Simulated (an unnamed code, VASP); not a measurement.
# AlCo in two plane-wave programs

Aim: how closely do two programs agree when they are given the same cell, functional and k mesh? The cell is taken from a series of runs on this material, whose earlier steps may have relaxed, scaled, displaced or heated it; both programs get it as it stands.

Method: plane waves, with VASP 6.6.1 beside it; PBEsol, in the unnamed code.

## (1) Starting point

Symmetry: P4/mmm, No. 123, tetragonal system. The conventional cell has a = 2.847 Å, b = 2.847 Å, c = 2.738 Å, α = 90.00°, β = 90.00°, γ = 90.00°. Nearest to Al lie 8 Co at 2.43 Å. Co has 8 Al at 2.43 Å nearest. Farther neighbours are not listed.

## (2) the unnamed code: zone-centre phonons, PBEsol

The unnamed code runs on its PAW soft_1 files.

Second derivatives magnify differences that forces hide, and they need a tight electronic threshold.

input.yaml

```yaml
crystal:
  lattice:
    - [2.8469596191, 0.0, 0.0]
    - [0.0, 2.8469596191, 0.0]
    - [0.0, 0.0, 2.7375426596]
  atoms:
    - { symbol: Al, position: [0.0, 0.0, 0.0] }
    - { symbol: Co, position: [0.5, 0.5, 0.5] }
kpoints:
  mp_grid: { grid: [16, 16, 16] }
hamiltonian:
  xc: pbesol
  pseudopotentials: { kind: paw, paw: { folder: soft_1 }, xc_functional: pbe }
scf:
  occupations: { method: methfessel_paxton, width: 0.2 }
output:
  eigenvalues: true
phonons:
  method: dfpt
```

Started as:

```sh
$ dft run input.yaml --threads 4 --pin off --max-ram 10240MiB --backend cpu --events-out ev --progress --plain --runs-dir out
```

Numbers of over 12 decimals in the logs are rounded to 6 here.

Output:

```text
zone centre: on kpoints.mp_grid the ground state, and the responses unless they are solved on pairs of k-points, stand on 729 of the mesh's 4096 k-points, reduced under 8 symmetry operations, with k and −k counted as one. Each operation leaves every solved displacement unchanged or reverses it
Engine: dft, aarch64-unknown-linux-gnu
Pseudopotentials: kind: paw
Pseudopotential: Al, paw, valence charge 3, recommended cutoff 420 eV (normal), soft_1/Al.paw
Pseudopotential: Co, paw, valence charge 17, recommended cutoff 420 eV (normal), soft_1/Co.paw
Functional definition: PBEsol
  exchange = pbesol_x
  correlation = pbesol_c
Crystal: 2 atoms, lattice volume = 22.188 Å³
Basis set: ecut = 420 eV, 445 PW (Γ), exchange–correlation on 40×40×40 points (8 copies of the dense FFT grid, shifted against one another)
Bands: 14, of which v1, the nominal top of the filled ones, is band 10 counted from 1 (9 counted from 0)
Symmetry: 16 space group operations
k-points: 729 of 4096 (irreducible under 8 space group operations)
Non-local potential: Al, projectors of the file, l = 0: 2, l = 1: 2, l = 2: 1
Non-local potential: Co, projectors of the file, l = 0: 3, l = 1: 2, l = 2: 3, l = 3: 1
PAW form: soft (Blöchl's): semilocal exchange-correlation on the pseudo side does not see the compensation charge
PAW frozen core: Al, regenerated for the run's functional, and the local potential with it (the file was generated under x = pbe(κ = 0.804, μ = 0.219515), c = pbe(β = 0.066725))
PAW frozen core: Co, regenerated for the run's functional, and the local potential with it (the file was generated under x = pbe(κ = 0.804, μ = 0.219515), c = pbe(β = 0.066725))
PAW one-centre angular grid: Al, 110 points (default); XC on 64 Gauss nodes
PAW one-centre angular grid: Co, 590 points (default); XC on 64 Gauss nodes
Initial density: superposition of atomic densities (chi_scale 0.1, normalization cell, long waves kept (reshape's long-wave potential 0.00 eV rms))
Initial wavefunctions: pseudopotential atomic-orbital guess
Functional: x = pbesol(κ = 0.804, μ = 0.123457), c = pbesol(β = 0.046)
SCF iter   1: F=—  HF=-5618.971152 eV  |F-HF|=—  |Δ(HF+E_count)|=         —  Δρ=6.84e-2  dr2=8.90e-1  ethr=3.10e-3  ⟨swp⟩=4.1  Hψ=46411  notcnv=0
preconditioner: auto → none  [metal: Δε(μ)=0.005 eV  Ē_g=8.779 eV  σ=0.200 eV  W_gap=0.02  n_scr=6 (ndim 8)  ℏωp=27.3 eV  f_vac=0.000  D(μ)=0.98/eV (n_scr^D=6)  sad-step TF]
SCF iter   2: F=—  HF=-5618.958152 eV  |F-HF|=—  |Δ(HF+E_count)|=   1.30e-2  S|Δr|=    0.00e0  Δρ=7.52e-2  dr2=1.10e0  ethr=3.10e-3  ⟨swp⟩=1.0  Hψ=16038  notcnv=0
SCF iter   3: F=—  HF=-5618.768028 eV  |F-HF|=—  |Δ(HF+E_count)|=   1.90e-1  S|Δr|=    0.00e0  Δρ=1.37e-2  dr2=3.47e-2  ethr=3.10e-3  ⟨swp⟩=2.2  Hψ=13915  notcnv=0
SCF iter   4: F=—  HF=-5618.761234 eV  |F-HF|=—  |Δ(HF+E_count)|=   6.79e-3  S|Δr|=    0.00e0  Δρ=3.32e-3  dr2=1.83e-3  ethr=1.74e-4  ⟨swp⟩=1.1  Hψ=15671  notcnv=0  defer=16
SCF iter   5: F=—  HF=-5618.760820 eV  |F-HF|=—  |Δ(HF+E_count)|=   4.14e-4  S|Δr|=    0.00e0  Δρ=2.75e-4  dr2=1.09e-5  ethr=9.15e-6  ⟨swp⟩=2.1  Hψ=12500  notcnv=0  defer=16
SCF iter   6: F=—  HF=-5618.760815 eV  |F-HF|=—  |Δ(HF+E_count)|=   5.30e-6  S|Δr|=    0.00e0  Δρ=3.44e-5  dr2=1.28e-7  ethr=5.47e-8  ⟨swp⟩=2.3  Hψ=15932  notcnv=0  defer=16
SCF iter   7: F=—  HF=-5618.760809 eV  |F-HF|=—  |Δ(HF+E_count)|=   5.24e-6  S|Δr|=    0.00e0  Δρ=4.66e-6  dr2=1.43e-9  ethr=6.42e-10  ⟨swp⟩=2.2  Hψ=16797  notcnv=0  defer=16
SCF iter   8: F=—  HF=-5618.760809 eV  |F-HF|=—  |Δ(HF+E_count)|=   1.47e-9  S|Δr|=    0.00e0  Δρ=5.31e-7  dr2=4.57e-11  ethr=7.17e-12  ⟨swp⟩=2.3  Hψ=17150  notcnv=0  defer=16
SCF iter   9: F=-5618.760809 eV  HF=-5618.760809 eV  |F-HF|=9.09e-13  |Δ(HF+E_count)|=  1.09e-11  S|Δr|=    0.00e0  Δρ=7.08e-8  dr2=6.95e-13  ethr=1.00e-12  ⟨swp⟩=5.1  Hψ=40543  notcnv=0
the search or the solves at the SCF's close seem to have found levels that the self-consistency loop had missed (the run counts 1). By its estimate they hold under 1e-12 electrons; where the run keeps them, the occupations were computed again with them
at k=116 the final solves saw a level below the highest band solved there and did not take it into the band table (ε = 25.8445 eV); see output.eigenvalues in the input reference. By the run's occupations it would hold under 1e-12 electrons
SCF 1 converged in 9 iterations: F = -5618.760809 eV  dr2 = 6.95e-13
  greatest PAW one-centre occupation: 1.001 electrons in one spin orbital (limit 2), on the Co atom at site 1 (counted from 0), in its partial waves of l = 1
the response reads at least the filled bands of the reference SCF and the lowest empty band at each k-point, and that SCF's band table does not vouch for those bands. The notice of the band table in this run's record says why
DFPT response loops at Γ: preconditioner auto → Kerker (q_TF=auto, 2.681 Å⁻¹) (partly filled bands, converged f_vac=0.000); β = 1.00, the filter's whole step (`scf.mixing.beta` (0.50) is not read by the response loops under this deck's `scf.mixing.preconditioner`; to damp them name `kerker` or `kerker_dos`, under which they read `scf.mixing.beta`, and type it under 1.00, their step now; both keys bind the ground state too); Broyden in place of MSR1
SCF converged after 9 iterations
Stability not checked: this state was not tested for a lower state beside it, because cold or Methfessel-Paxton smearing, or corrected tetrahedra, fill the levels in a way that the test cannot read (fill_not_monotonic; see scf.lower_state_search)
Free energy (F): -5618.760809 eV
Harris-Foulkes:  -5618.760809 eV  (|F-HF|=9.09e-13)
Internal energy: -5618.760264 eV  (E = F + TS)
E sigma→0 (E₀):  -5618.760673 eV
Entropy (-TS):   -0.000545 eV (-0.273 meV/atom)
Fermi energy:    15.060720 eV
Step filling:    the computed levels leave a gap of 0.0000 eV = 0.0 smearing widths at the electron count; against every level under it full and every level over it empty, smearing changes F+E_penalty+E_count by +0.279 meV and its σ→0 estimate by +0.416 meV
--- Per-component energies (eV) ---
  E_band       = -272.384543
  E_kinetic    = 323.744485
  E_local      = -3442.123830  (includes V_loc(G=0)·N_el)
  E_nonlocal   = 450.361418
  E_hartree    = 1556.931759
  E_xc         = -132.013017
  E_vxc        = -151.575398  (∫ρ·V_xc dr)
  E_paw        = -2000.675848  (= ΣΔE_a)
  E_vpaw       = -566.654759  (= ΣTr[D̂ρ^β])
  E_aug_tail   = -0.000023  (compensation charges beyond the density's cutoff)
  E_ewald      = -2375.192767
  E_core_change = 0.207559  (= ΣΔE_core)
  E_smearing   = -0.000545  (= −TS)
  E_closure    = 0.000000  (closes the sum)
  Σ components = -5618.760809   (vs F -5618.760809, Δ=0.00e0)
--- Band table (eV; the first three rows and the last of 729) ---
  k-point 0: bands = [... 6 lower, 11.9275, 14.1128, 14.2843, 14.2843, 20.7496, 20.7496, 22.2455, 23.8379]
  k-point 1: bands = [... 6 lower, 11.9311, 14.1186, 14.2325, 14.2325, 20.8650, 20.8650, 21.2865, 23.8290]
  k-point 2: bands = [... 6 lower, 11.9487, 14.0916, 14.0916, 14.1350, 19.7851, 21.1978, 21.1978, 23.8023]
  k-point 728: bands = [... 6 lower, 10.9503, 14.7887, 14.9482, 17.3724, 17.3724, 17.5297, 19.6151, 20.3829]
--- Phonons (Γ-DFPT): 4 representative perturbations + reference, on 729 of 4096 k-points (Σ response iterations 12) ---
  k mesh reduced under 8 symmetry operations, with k and −k counted as one. Each operation leaves every solved displacement unchanged or reverses it
  ASR residual: 4.998e-5 → 0.000e0 eV/Å²; symmetrization residual: 1.593e-6 eV/Å²
  ASR residual per site (eV/Å²): 1.30e-5 5.00e-5
  Γ frequencies (cm⁻¹): 0.00 0.00 0.00 346.31 347.42 347.42
  non-analytic LO–TO correction: not included (Born effective charges unavailable; polar crystals: no LO–TO splitting at Γ)
```

Run time: 25 s. Hardware: 4 threads of Arm Neoverse V1, shared host; peak memory 0.94 GiB.

[end of part 1 of 2]

[Lines on the potential files, build, host, timing and source positions are cut from VASP's logs without a mark.]

[Logs are printed without paths, hosts, clocks, repeated set-up lines and the standing remarks that a program may print on its own settings, such as how far it seeks lower states.]

[Hosts, paths, dates, database ids (printed as entryN), source tags and the programs' standing remarks are cut or masked in the printed files.]

[VASP runs that did not converge can be left out without a line of their own.]
